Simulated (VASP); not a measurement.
# Gap, carriers and strain in TlCl, part 6 of 7

Aim: the gap of TlCl, the masses at its band edges and their response to strain. The start is a cell from a database of measured crystal structures.

VASP 6.6.1, plane waves and PAW; the level of theory is named at each step.

So far, least gap on mesh and path (eV): step 3 (bands on a dense mesh) 1.84; step 8 (bands on the mesh of the strain series) 1.84; step 10 (bands of the strained cell, strain hydrostatic -0.5 %) 1.80; step 12 (bands of the strained cell, strain hydrostatic 0.5 %) 1.88; step 14 (bands of the strained cell, strain along x -0.5 %) 1.81.

The database entry behind the starting cell differs from later determinations by our own check (0.1 to 0.3 % short, probably kX units), so it need not match the best structure at ambient conditions.

**15. Strained cell, atoms relaxed, strain along x 0.5 %**

Level of this step: LDA; plane waves and PAW (Tl_d, Cl) (VASP).

Contents of INCAR:

```
SYSTEM = TlCl
PREC = Accurate
ENCUT = 400
EDIFF = 1E-06
NELM = 100
ISMEAR = 0
SIGMA = 0.02
LREAL = .FALSE.
ALGO = Normal
GGA = CA
NBANDS = 16
LORBIT = 11
LWAVE = .FALSE.
LCHARG = .FALSE.
KPAR = 4
IBRION = 2
NSW = 30
ISIF = 2
EDIFFG = -0.003
```

Contents of POSCAR:

```
TlCl
1.0
    3.8531700000      0.0000000000      0.0000000000
    0.0000000000      3.8340000000      0.0000000000
    0.0000000000      0.0000000000      3.8340000000
Tl Cl
1 1
Direct
    0.0000000000      0.0000000000      0.0000000000
    0.5000000000      0.5000000000      0.5000000000
```

Contents of KPOINTS:

```
Automatic mesh
0
Gamma
8 8 8
0 0 0
```

The projector-augmented-wave data sets are Tl_d and Cl (LDA family, release 64).

Run with:

```console
> mpirun -np 4 vasp_std
```

Output:

```text
[... set-up lines as in an earlier step ...]
 entering main loop
       N       E                     dE             d eps       ncg     rms          rms(c)
DAV:   1     0.806312050411E+02    0.80631E+02   -0.87277E+03  2552   0.885E+02
DAV:   2    -0.458045995582E+01   -0.85212E+02   -0.82347E+02  3120   0.208E+02
DAV:   3    -0.729146907861E+01   -0.27110E+01   -0.27075E+01  2816   0.345E+01
DAV:   4    -0.730973527694E+01   -0.18266E-01   -0.18265E-01  3184   0.333E+00
[...]
DAV:  10    -0.693795470873E+01   -0.35607E-04   -0.15481E-04  2800   0.677E-02    0.396E-02
DAV:  11    -0.693795203231E+01    0.26764E-05   -0.20899E-05  2872   0.258E-02    0.133E-02
DAV:  12    -0.693795219139E+01   -0.15908E-06   -0.11310E-06  2512   0.700E-03
   1 F= -.69379522E+01 E0= -.69379522E+01  d E =-.693795E+01
[...]
reached required accuracy - stopping structural energy minimisation
```

Run time: 5 s. Hardware: 4 MPI ranks of Intel Xeon 6975P-C (Granite Rapids), shared host; peak memory 0.64 GiB; 16 s of CPU time.

Parts of OUTCAR (step 15):

```text
  Total       -1.1928489     -1.1478808     -1.1478808     -0.0000000      0.0000000      0.0000000
  in kB      -33.7422171    -32.4702004    -32.4702004     -0.0000000      0.0000000      0.0000000
  external PRESSURE =     -32.8942060 kB  Pullay stress =       0.0000000 kB

 POSITION                                       TOTAL-FORCE (eV/Angst)
 -----------------------------------------------------------------------------------
      0.00000      0.00000      0.00000         0.000000      0.000000      0.000000
      1.92658      1.91700      1.91700         0.000000      0.000000      0.000000
 -----------------------------------------------------------------------------------
    total drift:                               -0.000000      0.000000      0.000000

  FREE ENERGIE OF THE ION-ELECTRON SYSTEM (eV)
  ---------------------------------------------------
  free  energy   TOTEN  =        -6.9379521914 eV

  energy  without entropy=       -6.9379521914  energy(sigma->0) =       -6.93795219

[... 2 parts as in an earlier step ...]

[... 2 further parts left out ...]
[key lines of the parts left out:]
E-fermi :   2.5209
```

The forces vanish from the start, and no atom moves.

**16. Bands of the strained cell, strain along x 0.5 %**

Changes to INCAR since step 15:

```diff
@@ -10,3 +10,3 @@
 GGA = CA
-NBANDS = 16
+NBANDS = 22
 LORBIT = 11
@@ -15,5 +15,2 @@
 KPAR = 4
-IBRION = 2
-NSW = 30
 ISIF = 2
-EDIFFG = -0.003
```

POSCAR is that of step 15.

KPOINTS is that of step 15.

Contents of KPOINTS_OPT:

```
Line mode
16
Line-mode
Reciprocal
  0.00000000   0.00000000   0.00000000 GAMMA
  0.00000000   0.00000000   0.50000000 X

  0.00000000   0.00000000   0.50000000 X
  0.00000000   0.50000000   0.50000000 M

  0.00000000   0.50000000   0.50000000 M
  0.00000000   0.00000000   0.00000000 GAMMA

  0.00000000   0.00000000   0.00000000 GAMMA
  0.50000000   0.00000000   0.00000000 Z

  0.50000000   0.00000000   0.00000000 Z
  0.50000000   0.00000000   0.50000000 R

  0.50000000   0.00000000   0.50000000 R
  0.50000000   0.50000000   0.50000000 A

  0.50000000   0.50000000   0.50000000 A
  0.50000000   0.00000000   0.00000000 Z

  0.00000000   0.00000000   0.50000000 X
  0.50000000   0.00000000   0.50000000 R

  0.00000000   0.50000000   0.50000000 M
  0.50000000   0.50000000   0.50000000 A
```

Run with:

```console
> mpirun -np 4 vasp_std
```

Output:

```text
[... set-up lines as in an earlier step ...]
 entering main loop
       N       E                     dE             d eps       ncg     rms          rms(c)
DAV:   1     0.847662726214E+02    0.84766E+02   -0.83256E+03  3524   0.644E+02
DAV:   2    -0.423309424339E+01   -0.88999E+02   -0.85730E+02  3952   0.180E+02
DAV:   3    -0.728832954191E+01   -0.30552E+01   -0.30417E+01  4100   0.285E+01
DAV:   4    -0.730970671847E+01   -0.21377E-01   -0.21375E-01  3670   0.281E+00
[...]
DAV:  10    -0.693795410678E+01    0.91685E-04   -0.43183E-04  3714   0.766E-02    0.189E-02
DAV:  11    -0.693795210517E+01    0.20016E-05   -0.23838E-05  4076   0.199E-02    0.239E-02
DAV:  12    -0.693795199164E+01    0.11354E-06   -0.16472E-06  3442   0.581E-03
   1 F= -.69379520E+01 E0= -.69379520E+01  d E =-.456806E-29
 Start KPOINTS_OPT (optional k-point list driver)
k-point batch [1-75\144]
       N       E                     dE             ncg
DAV:   1     0.594228788413E+02   -0.25828E+05     3468
DAV:   2    -0.680218748113E+04   -0.68616E+04     4034
DAV:   3    -0.704324755005E+04   -0.24106E+03     3968
DAV:   4    -0.704498794870E+04   -0.17404E+01     3822
DAV:   5    -0.704501076657E+04   -0.22818E-01     4164
DAV:   6    -0.704501118504E+04   -0.41847E-03     3862
DAV:   7    -0.704501119447E+04   -0.94274E-05     4170
DAV:   8    -0.704501119471E+04   -0.24157E-06     2814
k-point batch [76-144\144]
       N       E                     dE             ncg
DAV:   1     0.309036364610E+04   -0.42344E+05     3268
DAV:   2    -0.301618722936E+04   -0.61066E+04     3806
DAV:   3    -0.321611224200E+04   -0.19993E+03     3758
DAV:   4    -0.321751547132E+04   -0.14032E+01     3438
DAV:   5    -0.321753429069E+04   -0.18819E-01     3744
DAV:   6    -0.321753464988E+04   -0.35919E-03     3462
DAV:   7    -0.321753465787E+04   -0.79858E-05     3524
DAV:   8    -0.321753465818E+04   -0.31079E-06     2508
```

Run time: 13 s. Hardware: 4 MPI ranks; peak memory 0.81 GiB.

Parts of OUTCAR (step 16):

```text
  Total       -1.2019990     -1.1570487     -1.1570487      0.0000000      0.0000000      0.0000000
  in kB      -34.0010492    -32.7295351    -32.7295351      0.0000000      0.0000000      0.0000000
  external PRESSURE =     -33.1533732 kB  Pullay stress =       0.0000000 kB

  FREE ENERGIE OF THE ION-ELECTRON SYSTEM (eV)
  ---------------------------------------------------
  free  energy   TOTEN  =        -6.9379519916 eV

  energy  without entropy=       -6.9379519916  energy(sigma->0) =       -6.93795199

[... 3 parts as in an earlier step ...]

[... 1 further part left out ...]
[key lines of the parts left out:]
E-fermi :   2.5752
```

Electronic bands along the path, in eV, zero at the valence-band top; v1 is the highest filled band, c1 the lowest empty one:

```tsv
point	v4	v3	v2	v1	c1	c2	c3	c4
Γ	-4.68	-1.54	-1.51	-1.51	7.58	7.59	7.63	7.63
0.47 of the way	-5.08	-1.35	-1.32	-1.11	4.48	7.01	7.09	7.93
X	-5.53	-1.09	-1.06	-0.01	1.84	6.32	6.41	8.58
0.53 of the way	-4.88	-2.33	-1.17	-1.06	3.42	5.19	7.13	9.07
M	-3.46	-3.03	-3.03	-1.04	4.70	4.70	8.17	8.22
0.53 of the way	-5.00	-2.22	-1.22	-0.48	4.06	5.51	7.03	9.07
Γ	-4.68	-1.54	-1.51	-1.51	7.58	7.59	7.63	7.63
0.47 of the way	-5.09	-1.32	-1.32	-1.11	4.47	7.07	7.07	7.96
Z	-5.56	-1.07	-1.07	0.00	1.87	6.38	6.38	8.59
0.47 of the way	-5.06	-2.15	-1.04	-0.91	3.19	5.33	7.01	9.10
R	-3.49	-3.04	-3.03	-1.02	4.70	4.75	8.20	8.28
0.53 of the way	-2.95	-2.54	-2.53	-1.62	3.35	3.39	4.37	10.18
A	-2.26	-2.02	-2.02	-2.01	2.31	2.31	2.35	12.49
0.53 of the way	-4.56	-2.18	-1.55	-1.19	3.55	4.01	6.35	10.16
Z	-5.56	-1.07	-1.07	0.00	1.87	6.38	6.38	8.59
jump to X	-5.53	-1.09	-1.06	-0.01	1.84	6.32	6.41	8.58
0.47 of the way	-5.04	-2.15	-1.04	-0.93	3.15	5.34	7.03	9.08
R	-3.49	-3.04	-3.03	-1.02	4.70	4.75	8.20	8.28
jump to M	-3.46	-3.03	-3.03	-1.04	4.70	4.70	8.17	8.22
0.47 of the way	-3.04	-2.64	-2.64	-1.52	3.59	3.59	4.88	9.71
A	-2.26	-2.02	-2.02	-2.01	2.31	2.31	2.35	12.49
```

Of the projections kept (Tl, Cl), the largest for each band there; the rest of the weight can lie on other orbitals:

```tsv
point	v4	v3	v2	v1	c1	c2	c3	c4
Γ	Tl 0.87	Cl 0.96	Cl 0.97	Cl 0.97	Tl 0.79	Tl 1.00	Tl 0.80	Tl 0.80
X	Tl 0.76	Cl 0.98	Cl 0.98	Cl 0.65	Tl 0.80	Tl 1.00	Tl 1.00	-
M	Tl 1.00	Cl 0.89	Cl 0.89	Cl 1.00	Tl 0.55	Tl 0.55	Tl 0.59	Tl 1.00
Γ	Tl 0.87	Cl 0.96	Cl 0.97	Cl 0.97	Tl 0.79	Tl 1.00	Tl 0.80	Tl 0.80
Z	Tl 0.76	Cl 0.98	Cl 0.98	Cl 0.65	Tl 0.79	Tl 1.00	Tl 1.00	-
R	Tl 1.00	Cl 0.89	Cl 0.89	Cl 1.00	Tl 0.54	Tl 0.54	Tl 0.58	Tl 1.00
```

The electronic bands as a text plot (rows in eV, shown from -5.6 to 7.6 only):

```
    7.4 |+++      +   ++  +++++      +                  ++  +
    6.8 |  ++   ++      ++ +   ++  ++    +        ++   +
    6.3 |    +++          +  +   ++                 +++
    5.7 | +     +       +++        ++            +     +
    5.2 |        ++   ++      +      +    +        +    ++   +
    4.6 |  +       +++   +            +++       + +       +++ +
    4.1 |         +   + +      +      +  +     +         +   +
    3.5 |   +          +             +    ++    +++     +     +
    3.0 |        +              +   +      ++ +++  +           +
    2.4 |    +  +                  +        +++     +  +        +
    1.9 |     ++                 ++                  ++
    1.3 |
    0.8 |
    0.2 |     *                   *                  *
   -0.3 |    * **       **      ** *               ** **
   -0.9 |  *************  *    **********         * *********
   -1.4 |****  *      * ********   * *   **      **** * *    **
   -2.0 |       ***     ***         * *    ********    * *     **
   -2.5 |         ** ***             **   *** * *       ***  ****
   -3.1 |          ***                 ****    *          *****
   -3.6 |          **                  **       *         ***
   -4.2 |            *                *          *
   -4.7 |**       *   *********      *            *     **
   -5.3 |  *******             ******              *****
         Γ    X     M       Γ     Z    R     A      Z|X   R|M   A
```

The path shows a nearly direct (within 0.01 eV) gap of 1.84 eV (valence top at Z, conduction bottom at X).

**17. Deformation of the gap**

This step: gap under strain, LDA; plane waves and PAW (VASP 6.6.1).

The slopes are differences of the gaps above.

This step runs nothing: it gathers the runs above.

Linear strain along the axis, or along all three; slopes differ where strain splits an edge or moves it to another point. Gap under strain:

```tsv
strain	gap at -0.5 % (eV)	gap unstrained (eV)	gap at +0.5 % (eV)	slope under compression (eV per unit strain)	slope under tension (eV per unit strain)
hydrostatic	1.805	1.842	1.877	7.4	7.12
along x	1.806	1.842	1.837	7.2	-0.88
```

**18. Orbitals for bands with HSE06**

This step: PBE; plane waves and PAW (Tl_d, Cl) (VASP 6.6.1).

The hybrid starts from PBE orbitals, which saves many expensive cycles.

Contents of INCAR:

```
SYSTEM = TlCl
PREC = Accurate
ENCUT = 400
EDIFF = 1E-05
NELM = 100
ISMEAR = 0
SIGMA = 0.02
LREAL = .FALSE.
ALGO = Normal
GGA = PE
NBANDS = 16
LORBIT = 11
LWAVE = .TRUE.
LCHARG = .FALSE.
KPAR = 4
```

Changes to POSCAR since step 16:

```diff
@@ -2,3 +2,3 @@
 1.0
-    3.8531700000      0.0000000000      0.0000000000
+    3.8340000000      0.0000000000      0.0000000000
     0.0000000000      3.8340000000      0.0000000000
```

Contents of KPOINTS:

```
Automatic mesh
0
Gamma
4 4 4
0 0 0
```

Run with:

```console
> mpirun -np 4 vasp_std
```

Output:

```text
[banner, memory and clock lines left out]
running    4 mpi-ranks, on    1 nodes
 distrk:  each k-point on    1 cores,    4 groups
 distr:  one band on    1 cores,    1 groups

 POSCAR found type information on POSCAR TlCl
 POSCAR found :  2 types and       2 ions
|                                                                             |
|               ----> ADVICE to this user running VASP <----                  |
|                                                                             |
|     You enforced a specific xc type in the INCAR file but a different       |
|     [... a line on the potential file left out ...]
|     I HOPE YOU KNOW WHAT YOU ARE DOING!                                     |
|                                                                             |

 LDA part: xc-table for (Slater+PW92), standard interpolation
 POSCAR, INCAR and KPOINTS ok, starting setup
 FFT: planning ... GRIDC
 FFT: planning ... GRID_SOFT
 FFT: planning ... GRID
 WAVECAR not read
 entering main loop
       N       E                     dE             d eps       ncg     rms          rms(c)
DAV:   1     0.836144208693E+02    0.83614E+02   -0.89721E+03   352   0.891E+02
DAV:   2    -0.364201580954E+01   -0.87256E+02   -0.83572E+02   408   0.206E+02
DAV:   3    -0.642012825447E+01   -0.27781E+01   -0.27741E+01   424   0.346E+01
DAV:   4    -0.643994923220E+01   -0.19821E-01   -0.19820E-01   392   0.321E+00
DAV:   5    -0.644026568847E+01   -0.31646E-03   -0.31646E-03   424   0.378E-01    0.380E+00
DAV:   6    -0.603302424667E+01    0.40724E+00   -0.70487E-01   352   0.412E+00    0.282E+00
DAV:   7    -0.599684854370E+01    0.36176E-01   -0.12927E-01   376   0.186E+00    0.156E+00
DAV:   8    -0.599443769752E+01    0.24108E-02   -0.20609E-02   360   0.100E+00    0.219E-01
DAV:   9    -0.599413794392E+01    0.29975E-03   -0.12951E-03   408   0.189E-01    0.111E-01
DAV:  10    -0.599432242314E+01   -0.18448E-03   -0.36779E-04   336   0.110E-01    0.178E-02
DAV:  11    -0.599433304874E+01   -0.10626E-04   -0.20017E-05   336   0.364E-02    0.170E-02
DAV:  12    -0.599433218533E+01    0.86340E-06   -0.78403E-06   200   0.142E-02
   1 F= -.59943322E+01 E0= -.59943322E+01  d E =-.250218E-11
 writing wavefunctions
```

Run time: 2 s. Hardware: 4 MPI ranks; peak memory 0.56 GiB.

OUTCAR, selected parts (step 18):

```text
   k-points           NKPTS =     10   k-points in BZ     NKDIM =     10   number of bands    NBANDS=     16

   NELECT =      20.0000    total number of electrons

 E-fermi :   2.8575

 k-point     1 :       0.0000    0.0000    0.0000
  band No.  band energies     occupation
    ...
      6      -6.9943      2.00000
      7      -1.7840      2.00000
      8       1.2433      2.00000
      9       1.2433      2.00000
     10       1.2433      2.00000
     11      10.5836      0.00000
     12      10.5836      0.00000
     13      10.5836      0.00000
     14      10.5963      0.00000
     15      10.5963      0.00000
    ...

  Total        0.4186269      0.4186269      0.4186269      0.0000000      0.0000000     -0.0000000
  in kB       11.9009426     11.9009426     11.9009426      0.0000000      0.0000000     -0.0000000
  external PRESSURE =      11.9009426 kB  Pullay stress =       0.0000000 kB

  FREE ENERGIE OF THE ION-ELECTRON SYSTEM (eV)
  ---------------------------------------------------
  free  energy   TOTEN  =        -5.9943321853 eV

  energy  without entropy=       -5.9943321853  energy(sigma->0) =       -5.99433219

[... 7 parts as in an earlier step ...]

[... 10 further parts left out ...]
```

The PAW data sets were made with LDA, a small mismatch for this functional.

A gap read on the k-mesh alone can miss the band edges.

This step gave:

```yaml
bands: 16
irreducible_k_points: 10
symmetry_operations: 48
free_energy_toten: -5.994 eV
fermi_energy: 2.857 eV
pressure: 1.190 GPa
conduction_bottom_at_k: 0.5, 0, 0
least_direct_gap_at_k: 0.5, 0, 0
gap_on_the_k_mesh: 2.080 eV
least_direct_gap_on_the_k_mesh: 2.080 eV
```

At this level the gap is 2.08 eV on the k-mesh of the self-consistent run, which can miss the band edges.

[end of part 6 of 7]

[Lines on the potential files, build, host, timing and source positions are cut from VASP's logs without a mark.]

[Logs are printed without paths, hosts, clocks, repeated set-up lines and the standing remarks that a program may print on its own settings, such as how far it seeks lower states.]

[Hosts, paths, dates, database ids (printed as entryN), source tags and the programs' standing remarks are cut or masked in the printed files.]

[In band tables of VASP the shares of atoms and orbitals are scaled to a sum of 1 inside the atoms' spheres.]
